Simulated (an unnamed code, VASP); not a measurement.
# BiBrO: VASP beside the unnamed code, part 2 of 2

Aim: how closely do two programs agree when they are given the same cell, functional and k mesh? The cell is taken from a series of runs on this material, whose earlier steps may have relaxed, scaled, displaced or heated it; both programs get it as it stands.

VASP 6.6.1 and the unnamed code.

So far: Set-up; the unnamed code: single point, HSE06, spin-orbit coupling.

## Step 3: VASP: single point, HSE06, spin-orbit coupling

Level of this step: HSE06, spin-orbit coupling; plane waves and PAW (Bi_d, Br, O) (VASP).

The same cell, functional and mesh now go to VASP, with its own data sets.

Lines of VASP's logs that name or quote its potential files are left out.

The run reads the wave functions of an earlier VASP run, which isn't shown here.

INCAR

```
SYSTEM = BiBrO
PREC = Accurate
ENCUT = 520
EDIFF = 1E-06
NELM = 100
ISMEAR = 0
SIGMA = 0.01
LREAL = .FALSE.
ALGO = Normal
LHFCALC = .TRUE.
AEXX = 0.25
GGA = PE
HFSCREEN = 0.208
LASPH = .TRUE.
LNONCOLLINEAR = .TRUE.
MAGMOM = 0 0 0 0 0 0 0 0 0 0 0 0 0 0 0 0 0 0
NBANDS = 68
GGA_COMPAT = .FALSE.
LSORBIT = .TRUE.
PRECFOCK = Fast
LORBIT = 11
LWAVE = .FALSE.
LCHARG = .FALSE.
KPAR = 4
NCORE = 4
ISIF = 2
```

POSCAR

```
BiBrO
1.0
    3.9160000000      0.0000000000      0.0000000000
    0.0000000000      3.9160000000      0.0000000000
    0.0000000000      0.0000000000      8.0770000000
Bi Br O
2 2 2
Direct
    0.0000000000      0.5000000000      0.1540000000
    0.5000000000      0.0000000000      0.8460000000
    0.0000000000      0.5000000000      0.6530000000
    0.5000000000      0.0000000000      0.3470000000
    0.0000000000      0.0000000000      0.0000000000
    0.5000000000      0.5000000000      0.0000000000
```

KPOINTS

```
Automatic mesh
0
Gamma
4 4 2
0 0 0
```

PAW data sets: Bi_d, Br and O (PBE family, release 64).

Command:

```bash
$ mpirun -np 16 vasp_ncl
```

Numbers of over 12 decimals in the logs are rounded to 6 here.

The log of the run:

```text
[banner, memory and clock lines left out]
running   16 mpi-ranks, on    1 nodes
 distrk:  each k-point on    4 cores,    4 groups
 distr:  one band on    4 cores,    1 groups

 POSCAR found type information on POSCAR BiBrO
 POSCAR found :  3 types and       6 ions
 LDA part: xc-table for (Slater+PW92), standard interpolation
 found WAVECAR, reading the header
 POSCAR, INCAR and KPOINTS ok, starting setup
 FFT: planning ... GRIDC
 FFT: planning ... GRID_SOFT
 FFT: planning ... GRID
 reading WAVECAR
 the WAVECAR file was read successfully
 initial charge from wavefunction
 entering main loop
       N       E                     dE             d eps       ncg     rms          rms(c)
DAV:   1    -0.353295774526E+02   -0.35330E+02   -0.93469E-01  1832   0.857E+00    0.105E+00
DAV:   2    -0.353484748477E+02   -0.18897E-01   -0.14104E-01  1864   0.226E+00    0.778E-01
DAV:   3    -0.353440670615E+02    0.44078E-02   -0.15912E-02  2332   0.969E-01    0.470E-01
DAV:   4    -0.353432143142E+02    0.85275E-03   -0.24329E-03  1892   0.337E-01    0.280E-01
DAV:   5    -0.353429367674E+02    0.27755E-03   -0.85754E-04  2124   0.197E-01    0.159E-01
DAV:   6    -0.353428471131E+02    0.89654E-04   -0.60680E-05  2024   0.707E-02    0.955E-02
DAV:   7    -0.353428152645E+02    0.31849E-04   -0.39055E-05  1932   0.526E-02    0.543E-02
DAV:   8    -0.353428107902E+02    0.44743E-05   -0.16778E-05  1932   0.277E-02    0.308E-02
DAV:   9    -0.353428099692E+02    0.82109E-06   -0.32304E-06  1616   0.154E-02
   1 F= -.35342810E+02 E0= -.35342810E+02  d E =-.699245E-27  mag=    -0.0000    -0.0000    -0.0000
```

OUTCAR, selected parts (step 3):

```text
ion  position               nearest neighbor table
   1  0.000  0.500  0.154-   5 2.32   6 2.32   5 2.32   6 2.32   4 3.18   4 3.18   4 3.18   4 3.18
                             2 3.72   2 3.72   2 3.72   2 3.72
   2  0.500  0.000  0.846-   5 2.32   6 2.32   6 2.32   5 2.32   3 3.18   3 3.18   3 3.18   3 3.18
                             1 3.72   1 3.72   1 3.72   1 3.72
   3  0.000  0.500  0.653-   2 3.18   2 3.18   2 3.18   2 3.18
   4  0.500  0.000  0.347-   1 3.18   1 3.18   1 3.18   1 3.18
   5  0.000  0.000  0.000-   1 2.32   2 2.32   1 2.32   2 2.32
   6  0.500  0.500  0.000-   1 2.32   2 2.32   2 2.32   1 2.32

  LATTYP: Found a simple tetragonal cell.
 ALAT       =     3.9160000000
 C/A-ratio  =     2.0625638407

 Subroutine GETGRP returns: Found 16 space group operations
 (whereof  8 operations were pure point group operations)

The static configuration has the point symmetry D_2d.
 The point group associated with its full space group is D_4h.

 Found     12 irreducible k-points:

   k-points           NKPTS =     12   k-points in BZ     NKDIM =     32   number of bands    NBANDS=     68

   dimension x,y,z NGX =    30 NGY =   30 NGZ =   60
   dimension x,y,z NGXF=    60 NGYF=   60 NGZF=  120

   ENCUT  =  520.0 eV  38.22 Ry    6.18 a.u.   7.28  7.28 15.02*2*pi/ulx,y,z

   NELECT =      56.0000    total number of electrons

 k-points in reciprocal lattice and weights: Automatic mesh
   0.00000000  0.00000000  0.00000000       0.031
   0.25000000  0.00000000  0.00000000       0.125
   0.50000000  0.00000000  0.00000000       0.062
   0.25000000  0.25000000  0.00000000       0.125
   0.50000000  0.25000000  0.00000000       0.125
   0.50000000  0.50000000  0.00000000       0.031
   0.00000000  0.00000000  0.50000000       0.031
   0.25000000  0.00000000  0.50000000       0.125
   0.50000000  0.00000000  0.50000000       0.062
   0.25000000  0.25000000  0.50000000       0.125
   0.50000000  0.25000000  0.50000000       0.125
   0.50000000  0.50000000  0.50000000       0.031

  exchange ACFDT corr.  =         0.00000000  see jH, gK, PRB 81, 115126

 average (electrostatic) potential at core
       1 -99.9663       2 -99.9663       3 -56.1549       4 -56.1549       5 -64.0254
       6 -64.0254

 E-fermi :   3.5572

 k-point     1 :       0.0000    0.0000    0.0000
  band No.  band energies     occupation
    ...
     52       2.5144      1.00000
     53       2.8592      1.00000
     54       2.8592      1.00000
     55       2.9743      1.00000
     56       2.9743      1.00000
     57       6.6330      0.00000
     58       6.6330      0.00000
     59       7.1594      0.00000
     60       7.1594      0.00000
     61       9.3427      0.00000
    ...

 k-point     2 :       0.2500    0.0000    0.0000
  band No.  band energies     occupation
    ...
     52       3.0161      1.00000
     53       3.1506      1.00000
     54       3.1506      1.00000
     55       3.4508      1.00000
     56       3.4508      1.00000
     57       7.5949      0.00000
     58       7.5949      0.00000
     59       8.0824      0.00000
     60       8.0824      0.00000
     61       9.2947      0.00000
    ...

 k-point     3 :       0.5000    0.0000    0.0000
  band No.  band energies     occupation
    ...
     52       2.9031      1.00000
     53       3.4584      1.00000
     54       3.4584      1.00000
     55       3.4584      1.00000
     56       3.4584      1.00000
     57       8.1893      0.00000
     58       8.1893      0.00000
     59       8.1893      0.00000
     60       8.1893      0.00000
     61       9.6914      0.00000
    ...

  Total        0.5145730      0.5145730      0.8513612      0.0000000     -0.0000000      0.0000000
  in kB        6.6561353      6.6561353     11.0125774      0.0000000     -0.0000000      0.0000000
  external PRESSURE =       8.1082827 kB  Pullay stress =       0.0000000 kB

  energy-cutoff  :      520.00
  volume of cell :      123.86
      direct lattice vectors                 reciprocal lattice vectors
     3.916000000  0.000000000  0.000000000     0.255362615  0.000000000  0.000000000
     0.000000000  3.916000000  0.000000000     0.000000000  0.255362615  0.000000000
     0.000000000  0.000000000  8.077000000     0.000000000  0.000000000  0.123808345

 POSITION                                       TOTAL-FORCE (eV/Angst)
 -----------------------------------------------------------------------------------
      0.00000      1.95800      1.24386         0.000000     -0.000000      0.011007
      1.95800      0.00000      6.83314         0.000000     -0.000000     -0.011007
      0.00000      1.95800      5.27428        -0.000000     -0.000000      0.154013
      1.95800      0.00000      2.80272        -0.000000     -0.000000     -0.154013
      0.00000      0.00000      0.00000         0.000000      0.000000      0.000000
      1.95800      1.95800      0.00000         0.000000     -0.000000      0.000000
 -----------------------------------------------------------------------------------
    total drift:                               -0.000001      0.000001      0.000000

  FREE ENERGIE OF THE ION-ELECTRON SYSTEM (eV)
  ---------------------------------------------------
  free  energy   TOTEN  =       -35.3428099692 eV

  energy  without entropy=      -35.3428099692  energy(sigma->0) =      -35.34280997

 Spin-Orbit-Coupling matrix elements
 Ion:    1  E_soc:     -0.8910785
 Ion:    2  E_soc:     -0.8910785
 Ion:    3  E_soc:     -0.0524892
 Ion:    4  E_soc:     -0.0524892
 Ion:    5  E_soc:     -0.0007937
 Ion:    6  E_soc:     -0.0007937

 total charge
# of ion       s       p       d       tot
------------------------------------------
    1        1.695   0.810  10.020  12.525
    2        1.695   0.810  10.020  12.525
    3        1.610   3.284   0.011   4.905
    4        1.610   3.284   0.011   4.905
    5        1.580   3.441   0.000   5.021
    6        1.580   3.441   0.000   5.021
--------------------------------------------------
tot          9.771  15.070  20.061  44.903

 magnetization (x)
# of ion       s       p       d       tot
------------------------------------------
    1       -0.000   0.000   0.000  -0.000
    2        0.000  -0.000   0.000   0.000
    3        0.000   0.000   0.000   0.000
    4        0.000   0.000   0.000   0.000
    5        0.000   0.000   0.000   0.000
    6        0.000   0.000   0.000   0.000
--------------------------------------------------
tot          0.000  -0.000   0.000  -0.000

 magnetization (y)
# of ion       s       p       d       tot
------------------------------------------
    1        0.000   0.000   0.000   0.000
    2        0.000   0.000  -0.000  -0.000
    3        0.000   0.000   0.000   0.000
    4        0.000   0.000   0.000   0.000
    5       -0.000   0.000   0.000  -0.000
    6       -0.000   0.000   0.000  -0.000
--------------------------------------------------
tot          0.000   0.000   0.000   0.000

 magnetization (z)
# of ion       s       p       d       tot
------------------------------------------
    1       -0.000   0.000  -0.000  -0.000
    2        0.000   0.000  -0.000  -0.000
    3       -0.000   0.000   0.000  -0.000
    4        0.000   0.000  -0.000   0.000
    5        0.000  -0.000   0.000  -0.000
    6       -0.000  -0.000   0.000  -0.000
--------------------------------------------------
tot         -0.000  -0.000  -0.000  -0.000

[... 3 further parts left out ...]
```

The gap is read on the k-mesh alone, so it is an upper bound where the band edges lie off the mesh. The k-mesh is coarse for exact exchange; levels may shift by about 0.1 eV on a finer one. VASP adds spin-orbit coupling inside the spheres on scalar-relativistic partial waves, which describe the 6p1/2 states imperfectly, so such gaps can be off by a tenth of an eV or more.

## Step 4: Side by side

Known differences besides the potentials themselves: spin-orbit coupling enters by fully relativistic files in the unnamed code and inside the spheres in VASP; exact exchange at q = 0 is treated differently, which shows on coarse meshes; VASP keeps PBE cores, the unnamed code makes them for the functional; fixed occupations in the unnamed code, narrow Gaussian smearing in VASP; the cutoff is 420 eV in the unnamed code and 520 eV in VASP; VASP takes a coarser grid for exact exchange (PRECFOCK = Fast). Total energies have different zeros and are not compared.

Compared:

| quantity | unnamed code | VASP | difference |
| --- | --- | --- | --- |
| gap on the k mesh (eV) | 2.833 | 2.942 | -0.108 |

A gap on the mesh is an upper bound, since the band edges may lie between its points.

## Step 5: Summary of results

| Property | Result |
| --- | --- |
| difference in gap on the k mesh (single point, HSE06, spin-orbit coupling) | -0.11 eV |

What this shows: The difference in gap on the k mesh is -0.11 eV (single point, HSE06, spin-orbit coupling), beyond the 0.08 eV picked in this series as the mark of a large difference. What causes the difference of the single point, HSE06, spin-orbit coupling pair stays open here. How closely two codes agree says nothing of how well the functional describes the real material.

[Lines on the potential files, build, host, timing and source positions are cut from VASP's logs without a mark.]

[Logs are printed without paths, hosts, clocks, repeated set-up lines and the standing remarks that a program may print on its own settings, such as how far it seeks lower states.]

[Hosts, paths, dates, database ids (printed as entryN), source tags and the programs' standing remarks are cut or masked in the printed files.]

[VASP runs that did not converge can be left out without a line of their own.]
